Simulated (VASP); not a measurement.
# Sr2CuO3 with LDA: from relaxation to properties, part 2 of 4

How well does LDA reproduce what experiment finds for Sr2CuO3? The cell is relaxed first, and properties follow on it. The start is a cell from a database of measured crystal structures.

VASP 6.6.1; LDA, no spin polarisation; plane waves and PAW (Sr_sv, Cu, O).

Still holding for the runs below: This run has no spin polarisation, although Cu can carry a moment. Its electron count is odd, so without a moment it is a metal by construction. Oxides and halides of Cu are often magnetic insulators, and a metal at this level, without U or exact exchange, may be an artefact.

So far. Step 2 (Full relaxation (LDA)): It ends with a largest force of 0.008 eV/Å and a pressure of -0.06 GPa. The volume lies -5.2 % from that of the database's start, which holds the thermal and zero-point expansion of its experiment. LDA is known to overbind. The relaxed cell has a, b, c = 3.453, 3.867, 12.380 Å (conventional setting).

**3. Second relaxation**

The basis stayed that of the start cell while the cell moved. A rerun from the cell reached resets it; the error of the finite cutoff stays.

Input file INCAR:

```
SYSTEM = Sr2CuO3
PREC = Accurate
ENCUT = 520
EDIFF = 1E-06
NELM = 100
ISMEAR = 0
SIGMA = 0.05
LREAL = .FALSE.
ALGO = Normal
GGA = CA
NBANDS = 30
LASPH = .TRUE.
LORBIT = 11
LWAVE = .FALSE.
LCHARG = .FALSE.
KPAR = 4
IBRION = 2
NSW = 60
ISIF = 3
EDIFFG = -0.01
```

Input file POSCAR:

```
Sr2CuO3
1.0
   -1.7263207817      1.9337112676      6.1898238775
    1.7263207817     -1.9337112676      6.1898238775
    1.7263207817      1.9337112676     -6.1898238775
Sr Cu O
2 1 3
Direct
    0.1470103718      0.6470103718      0.5000000000
    0.8529896282      0.3529896282      0.5000000000
    0.5000000000      0.0000000000      0.5000000000
    0.0000000000      0.0000000000      0.0000000000
    0.3455473998      0.8455473998      0.5000000000
    0.6544526002      0.1544526002      0.5000000000
```

Input file KPOINTS:

```
Automatic mesh
0
Gamma
10 10 10
0 0 0
```

PAW data sets: Sr_sv, Cu and O (LDA family, release 64).

On the command line:

```sh
> mpirun -np 4 vasp_std
```

The log of the run:

```text
[... set-up lines as in an earlier step ...]
 entering main loop
       N       E                     dE             d eps       ncg     rms          rms(c)
DAV:   1     0.491017409855E+03    0.49102E+03   -0.23429E+04 10290   0.185E+03
DAV:   2     0.157196591357E+02   -0.47530E+03   -0.44499E+03 11240   0.466E+02
DAV:   3    -0.456941350536E+02   -0.61414E+02   -0.59561E+02 15926   0.156E+02
DAV:   4    -0.483013217982E+02   -0.26072E+01   -0.25876E+01 15056   0.295E+01
DAV:   5    -0.484302812891E+02   -0.12896E+00   -0.12886E+00 15828   0.557E+00    0.370E+01
DAV:   6    -0.474620853616E+02    0.96820E+00   -0.12173E+02 13558   0.172E+02    0.309E+01
DAV:   7    -0.391228227196E+02    0.83393E+01   -0.29859E+01 15216   0.110E+02    0.179E+01
DAV:   8    -0.395509654723E+02   -0.42814E+00   -0.73239E+00 15224   0.730E+01    0.653E+00
DAV:   9    -0.390341842354E+02    0.51678E+00   -0.39105E+00 14758   0.522E+01    0.251E+00
DAV:  10    -0.389973475172E+02    0.36837E-01   -0.56060E-01 16186   0.184E+01    0.573E-01
DAV:  11    -0.390028621406E+02   -0.55146E-02   -0.69461E-02 13082   0.145E+00    0.598E-01
DAV:  12    -0.390032036717E+02   -0.34153E-03   -0.42869E-03 16206   0.294E-01    0.540E-01
DAV:  13    -0.390030274161E+02    0.17626E-03   -0.14359E-03 16928   0.101E+00    0.291E-01
DAV:  14    -0.390027112317E+02    0.31618E-03   -0.17229E-03 14326   0.127E+00    0.126E-01
DAV:  15    -0.390026003974E+02    0.11083E-03   -0.45173E-04 16410   0.482E-01    0.862E-02
DAV:  16    -0.390025829500E+02    0.17447E-04   -0.99302E-05 12324   0.672E-02    0.616E-02
DAV:  17    -0.390025708001E+02    0.12150E-04   -0.23013E-05 17418   0.351E-02    0.404E-02
DAV:  18    -0.390025596934E+02    0.11107E-04   -0.64265E-05 13050   0.960E-02    0.126E-02
DAV:  19    -0.390025604427E+02   -0.74928E-06   -0.96920E-06 14684   0.209E-02
   1 F= -.39002560E+02 E0= -.39002560E+02  d E =-.390026E+02
 curvature:   0.00 expect dE= 0.000E+00 dE for cont linesearch  0.000E+00
 trial: gam= 0.00000 g(F)=  0.843E-05 g(S)=  0.237E-04 ort = 0.000E+00 (trialstep = 0.100E+01)
 search vector abs. value=  0.322E-04
 reached required accuracy - stopping structural energy minimisation
```

Elapsed: 3.6 min, on 4 MPI ranks of Intel Xeon 6975P-C (Granite Rapids), shared host; peak memory 2.3 GiB.

OUTCAR, selected parts (step 3):

```text
  LATTYP: Found a body centered orthorhombic cell.
 ALAT       =     3.4526415634
 B/A-ratio  =     1.1201343853
 C/A-ratio  =     3.5855583407

The static configuration has the point symmetry D_2h.

 Found    171 irreducible k-points:

   dimension x,y,z NGX =    50 NGY =   50 NGZ =   50
   dimension x,y,z NGXF=   100 NGYF=  100 NGZF=  100

   ENCUT  =  520.0 eV  38.22 Ry    6.18 a.u.  12.48 12.48 12.48*2*pi/ulx,y,z

   NELECT =      49.0000    total number of electrons

 E-fermi :   3.9880

 k-point     1 :       0.0000    0.0000    0.0000
  band No.  band energies     occupation
    ...
     21       2.0086      2.00000
     22       2.2260      2.00000
     23       2.4054      2.00000
     24       2.4389      2.00000
     25       2.6035      2.00000
     26       5.6781      0.00000
     27       6.9751      0.00000
     28       7.7933      0.00000
     29       9.5602      0.00000
     30       9.5795      0.00000

 k-point     2 :       0.1000    0.0000   -0.0000
  band No.  band energies     occupation
    ...
     21       1.8981      2.00000
     22       1.9598      2.00000
     23       2.3541      2.00000
     24       2.5702      2.00000
     25       2.9126      2.00000
     26       5.8559      0.00000
     27       7.1156      0.00000
     28       8.0222      0.00000
     29       9.4990      0.00000
     30       9.7333      0.00000

  Total        0.0349804      0.0414404      0.0031265      0.0000000      0.0000000      0.0000000
  in kB        0.6780847      0.8033105      0.0606071      0.0000000      0.0000000      0.0000000
  external PRESSURE =       0.5140008 kB  Pullay stress =       0.0000000 kB

 POSITION                                       TOTAL-FORCE (eV/Angst)
 -----------------------------------------------------------------------------------
      1.72632      0.00000      1.81994         0.000000      0.000000      0.005980
      0.00000      1.93371      4.36989        -0.000000     -0.000000     -0.005980
      0.00000      1.93371      0.00000         0.000000      0.000000     -0.000000
      0.00000      0.00000      0.00000         0.000000      0.000000      0.000000
      1.72632      0.00000      4.27776        -0.000000     -0.000000      0.007184
     -0.00000      1.93371      1.91207        -0.000000      0.000000     -0.007184
 -----------------------------------------------------------------------------------
    total drift:                                0.000000      0.000000      0.000000

  FREE ENERGIE OF THE ION-ELECTRON SYSTEM (eV)
  ---------------------------------------------------
  free  energy   TOTEN  =       -39.0025604427 eV

  energy  without entropy=      -39.0025604425  energy(sigma->0) =      -39.00256044

 total charge
# of ion       s       p       d       tot
------------------------------------------
    1        2.014   5.813   0.287   8.114
    2        2.014   5.813   0.287   8.114
    3        0.440   0.469   9.130  10.039
    4        1.555   3.429   0.000   4.983
    5        1.544   3.413   0.000   4.957
    6        1.544   3.413   0.000   4.957
--------------------------------------------------
tot          9.111  22.350   9.703  41.164

[... 4 parts as in an earlier step ...]

[... 7 further parts left out ...]
```

CONTCAR:

```
Sr2CuO3
   1.00000000000000
    -1.7263207816999999    1.9337112675999999    6.1898238775000003
     1.7263207816999999   -1.9337112675999999    6.1898238775000003
     1.7263207816999999    1.9337112675999999   -6.1898238775000003
  Sr              Cu              O
     2     1     3
Direct
     0.1470103718000004    0.6470103718000004    0.5000000000000000
     0.8529896281999996    0.3529896281999996    0.5000000000000000
     0.5000000000000000    0.0000000000000000    0.5000000000000000
     0.0000000000000000    0.0000000000000000    0.0000000000000000
     0.3455473997999974    0.8455473997999974    0.5000000000000000
     0.6544526002000026    0.1544526002000026    0.5000000000000000
```

Little changed from the start: no atom moved by 0.005 Å and no cell edge by 0.1 %.

Numbers from this step:

```yaml
free_energy_toten: -39.00 eV
pressure: 0.05140 GPa
scf_cycles_over_all_ionic_steps: 19
```

It ends with a largest force of 0.007 eV/Å and a pressure of 0.05 GPa. The volume moved by under 0.01 %: the run met its threshold at the first step.

**4. Density, ELF and potential (LDA)**

A single point on the relaxed cell gives a clean self-consistent state, with density, ELF and potential written out.

INCAR: that of step 3 with these lines changed.

```diff
@@ -14,7 +14,5 @@
 LWAVE = .FALSE.
-LCHARG = .FALSE.
-KPAR = 4
-IBRION = 2
-NSW = 60
-ISIF = 3
-EDIFFG = -0.01
+LCHARG = .TRUE.
+ISIF = 2
+LELF = .TRUE.
+LVHAR = .TRUE.
```

POSCAR is that of step 3.

KPOINTS is that of step 3.

On the command line:

```sh
> mpirun -np 4 vasp_std
```

The log of the run:

```text
[banner, memory and clock lines left out]
running    4 mpi-ranks, on    1 nodes
 distrk:  each k-point on    4 cores,    1 groups
 distr:  one band on    1 cores,    4 groups

 POSCAR found type information on POSCAR SrCuO
 POSCAR found :  3 types and       6 ions
 LDA part: xc-table for (Slater(with rela. corr.)+CA(PZ))
 , standard interpolation
|                                                                             |
|           W    W    AA    RRRRR   N    N  II  N    N   GGGG   !!!           |
|           W    W   A  A   R    R  NN   N  II  NN   N  G    G  !!!           |
|           W    W  A    A  R    R  N N  N  II  N N  N  G       !!!           |
|           W WW W  AAAAAA  RRRRR   N  N N  II  N  N N  G  GGG   !            |
|           WW  WW  A    A  R   R   N   NN  II  N   NN  G    G                |
|           W    W  A    A  R    R  N    N  II  N    N   GGGG   !!!           |
|                                                                             |
|     The number of bands has been changed from the values supplied in        |
|     The orbitals not found in the WAVECAR file will be initialized with     |
|     random numbers, which is usually adequate. For correlated               |
|     calculations, however, you should redo the groundstate calculation.     |
|     I found NBANDS = 30. Now, NBANDS = 32.                                  |
|                                                                             |

 POSCAR, INCAR and KPOINTS ok, starting setup
 FFT: planning ... GRIDC
 FFT: planning ... GRID_SOFT
 FFT: planning ... GRID
 WAVECAR not read
 entering main loop
       N       E                     dE             d eps       ncg     rms          rms(c)
DAV:   1     0.463596317686E+03    0.46360E+03   -0.23166E+04 11016   0.173E+03
DAV:   2     0.490420599179E+01   -0.45869E+03   -0.42169E+03 12272   0.439E+02
DAV:   3    -0.461988954025E+02   -0.51103E+02   -0.49783E+02 16440   0.140E+02
DAV:   4    -0.483426911252E+02   -0.21438E+01   -0.21315E+01 16784   0.255E+01
DAV:   5    -0.484320769704E+02   -0.89386E-01   -0.89354E-01 15936   0.438E+00    0.370E+01
DAV:   6    -0.475801804164E+02    0.85190E+00   -0.11348E+02 14120   0.161E+02    0.307E+01
DAV:   7    -0.391243777254E+02    0.84558E+01   -0.28766E+01 16000   0.103E+02    0.178E+01
DAV:   8    -0.395875544772E+02   -0.46318E+00   -0.71485E+00 16272   0.690E+01    0.668E+00
DAV:   9    -0.390602104329E+02    0.52734E+00   -0.41190E+00 15144   0.515E+01    0.280E+00
DAV:  10    -0.389966104634E+02    0.63600E-01   -0.57283E-01 17304   0.192E+01    0.509E-01
DAV:  11    -0.390028137598E+02   -0.62033E-02   -0.77340E-02 13488   0.135E+00    0.567E-01
DAV:  12    -0.390030469001E+02   -0.23314E-03   -0.42114E-03 17576   0.355E-01    0.480E-01
DAV:  13    -0.390026852717E+02    0.36163E-03   -0.16733E-03 15920   0.462E-01    0.134E-01
DAV:  14    -0.390026405500E+02    0.44722E-04   -0.45505E-04 17248   0.424E-01    0.963E-02
DAV:  15    -0.390025641529E+02    0.76397E-04   -0.25482E-04 18512   0.349E-01    0.609E-02
DAV:  16    -0.390025622963E+02    0.18566E-05   -0.52122E-05 13152   0.406E-02    0.352E-02
DAV:  17    -0.390025595618E+02    0.27345E-05   -0.16170E-05 17864   0.323E-02    0.523E-03
DAV:  18    -0.390025597280E+02   -0.16620E-06   -0.18835E-06 10216   0.258E-02
   1 F= -.39002560E+02 E0= -.39002560E+02  d E =-.166824E-09
```

Elapsed: 3.1 min, on 4 MPI ranks; peak memory 1.4 GiB; 12 min of CPU time.

Parts of OUTCAR (step 4):

```text
The static configuration has the point symmetry D_2h.

 Found    171 irreducible k-points:

   k-points           NKPTS =    171   k-points in BZ     NKDIM =    171   number of bands    NBANDS=     32

   NELECT =      49.0000    total number of electrons

 E-fermi :   3.9870

 k-point     1 :       0.0000    0.0000    0.0000
  band No.  band energies     occupation
    ...
     21       2.0082      2.00000
     22       2.2256      2.00000
     23       2.4052      2.00000
     24       2.4391      2.00000
     25       2.6033      2.00000
     26       5.6781      0.00000
     27       6.9752      0.00000
     28       7.7934      0.00000
     29       9.5603      0.00000
     30       9.5796      0.00000
    ...

 k-point     2 :       0.1000    0.0000   -0.0000
  band No.  band energies     occupation
    ...
     21       1.8977      2.00000
     22       1.9594      2.00000
     23       2.3539      2.00000
     24       2.5700      2.00000
     25       2.9128      2.00000
     26       5.8559      0.00000
     27       7.1157      0.00000
     28       8.0222      0.00000
     29       9.4991      0.00000
     30       9.7334      0.00000
    ...

  Total       -0.0015447      0.0013517     -0.0369772      0.0000000      0.0000000      0.0000000
  in kB       -0.0299435      0.0262028     -0.7167914      0.0000000      0.0000000      0.0000000
  external PRESSURE =      -0.2401774 kB  Pullay stress =       0.0000000 kB

 POSITION                                       TOTAL-FORCE (eV/Angst)
 -----------------------------------------------------------------------------------
      1.72632      0.00000      1.81994         0.000000      0.000000      0.006040
      0.00000      1.93371      4.36989        -0.000000     -0.000000     -0.006040
      0.00000      1.93371      0.00000         0.000000     -0.000000     -0.000000
      0.00000      0.00000      0.00000         0.000000     -0.000000     -0.000000
      1.72632      0.00000      4.27776         0.000000     -0.000000      0.008031
     -0.00000      1.93371      1.91207        -0.000000      0.000000     -0.008031
 -----------------------------------------------------------------------------------
    total drift:                                0.000000      0.000000      0.000000

  FREE ENERGIE OF THE ION-ELECTRON SYSTEM (eV)
  ---------------------------------------------------
  free  energy   TOTEN  =       -39.0025597280 eV

  energy  without entropy=      -39.0025597278  energy(sigma->0) =      -39.00255973

[... 8 parts as in an earlier step ...]

[... 5 further parts left out ...]
```

Numbers from this step:

```yaml
scf_cycles: 18
bands: 32
fermi_energy: 3.987 eV
pressure: -0.02402 GPa
```

Valence electrons inside each PAW sphere by angular momentum. Sphere charges, by row:

```
atom  s (e)  p (e)  d (e)  tot (e)
 Sr1  2.014  5.813  0.287    8.114
 Sr2  2.014  5.813  0.287    8.114
 Cu3   0.44  0.469   9.13    10.04
  O4  1.555  3.429      0    4.983
  O5  1.544  3.413      0    4.957
  O6  1.544  3.413      0    4.957
```

Electrostatic potential energy in the ac plane of the conventional cell at fractional y = 0.000, with atoms of Sr and Cu and O within 0.2 Å of it. With pseudopotentials it is smooth inside the atoms' cores, unlike the true potential.

Values in eV, 24 rows by 14 columns, each cell a mean:
```
-44 -37 -12   0   2   1   0   0   0   1   1  -2 -23 -41
  0   1   1  -1  -4  -8 -10 -10  -9  -6  -3   0   1   0
  2   1  -3  -8 -13 -18 -21 -22 -20 -16 -11  -6  -1   1
  0  -1  -5 -11 -16 -21 -26 -27 -25 -19 -14  -9  -3   0
  1   0  -3  -7 -11 -15 -18 -19 -17 -14 -10  -5  -1   0
  2   1   1  -1  -2  -5  -6  -7  -6  -4  -2   0   1   2
  2   3   3   3   2   1  -2  -3  -1   1   3   3   3   3
  3   3   3   3  -1 -24 -41 -44 -38 -13   1   3   3   3
  3   3   3   3  -3 -33 -49 -50 -47 -19   0   3   3   3
  3   3   3   3   1  -3 -10 -14  -8  -1   2   3   3   3
  2   2   2   0  -6 -17 -25 -28 -23 -13  -3   1   2   2
  2   2   0  -7 -24 -41 -49 -51 -47 -35 -18  -3   1   2
  2   2   1  -5 -20 -36 -45 -47 -43 -30 -14  -2   1   2
  2   2   2   1  -1  -8 -14 -16 -12  -5   0   2   2   2
  3   3   3   3   1 -10 -24 -29 -20  -4   2   3   3   3
  3   3   3   3  -4 -38 -52 -51 -50 -23  -1   3   3   3
  3   3   3   3   1 -12 -27 -31 -23  -5   2   3   3   3
  2   2   2   2   2   0   0  -1   0   1   2   2   2   2
  1   1   0  -2  -5  -8 -10 -11 -10  -7  -4  -2   0   1
  0  -1  -4  -9 -14 -18 -21 -22 -20 -16 -12  -7  -2   0
  1  -1  -5 -10 -16 -21 -26 -27 -25 -19 -14  -8  -3   0
  2   1  -1  -6 -11 -15 -17 -18 -17 -13  -9  -4   0   2
-11  -6   0   0  -2  -4  -6  -6  -5  -3  -1   0  -2  -8
-50 -48 -21  -1   2   2   1   1   1   2   2  -4 -34 -50
```
Columns run along a (3.5 Å; values clipped at the 3rd and 97th percentile), rows up along c (12.4 Å), edges of the conventional cell, whose origin can differ from the input's. Atoms in or near the plane, at fractional coordinates: Sr at (0.50, 0.15), Sr at (0.50, 0.85), Cu at (0.50, 0.50), O at (0.00, 0.00), O at (0.50, 0.35), O at (0.50, 0.65).

ELF in the ac plane of the conventional cell at fractional y = 0.000, with atoms of Sr and Cu and O within 0.2 Å of it. It is the smooth field of the valence electrons, not physical close to the nuclei.

Ten even steps from '0' (0.01) to '9' (0.83), each cell a mean:
```
89974110125899
87423567642357
11158988997311
00389876799610
00258998997410
00012344432000
00235566654310
01479987898620
01479976898620
00245677765310
01122111122211
11221000012221
11222000012221
01122333322210
01357888886420
01489975899730
01368988998520
00123344432100
00024566653100
00279988899510
00379876799610
32136899985223
99742344422579
68985100036997
```
Columns run along a (3.5 Å), rows up along c (12.4 Å), edges of the conventional cell, whose origin can differ from the input's. Atoms in or near the plane, at fractional coordinates: Sr at (0.50, 0.15), Sr at (0.50, 0.85), Cu at (0.50, 0.50), O at (0.00, 0.00), O at (0.50, 0.35), O at (0.50, 0.65).

Valence density in the ac plane of the conventional cell at fractional y = 0.000, with atoms of Sr and Cu and O within 0.2 Å of it. It is the smooth field of the valence electrons, not physical close to the nuclei.

Ten steps, logarithmic in the rise over the least value, from '0' (0 e/Å³) to '9' (13 e/Å³), each cell a mean:
```
77532100112467
33222334332233
11134566654211
00235666665310
00124566553200
00001233221000
00012334321000
00124677753200
00124688764210
00112455432100
00112456532100
00125899974210
00124789863210
00012344432100
00123566643100
00124788864210
00123566643100
00001222221000
00012344332100
00134666654210
00235666665310
11124556543211
54322222222245
87642100012468
```
Columns run along a (3.5 Å), rows up along c (12.4 Å), edges of the conventional cell, whose origin can differ from the input's. Atoms in or near the plane, at fractional coordinates: Sr at (0.50, 0.15), Sr at (0.50, 0.85), Cu at (0.50, 0.50), O at (0.00, 0.00), O at (0.50, 0.35), O at (0.50, 0.65).

In this run the pressure is -0.02 GPa, small enough to go on.

(Continued in part 3 of 4.)

[Lines on the potential files, build, host, timing and source positions are cut from VASP's logs without a mark.]

[Logs are printed without paths, hosts, clocks, repeated set-up lines and the standing remarks that a program may print on its own settings, such as how far it seeks lower states.]

[Hosts, paths, dates, database ids (printed as entryN), source tags and the programs' standing remarks are cut or masked in the printed files.]

[A measured line is paired with the nearest computed mode of its activity, which favours agreement.]

[In band tables of VASP the shares of atoms and orbitals are scaled to a sum of 1 inside the atoms' spheres.]
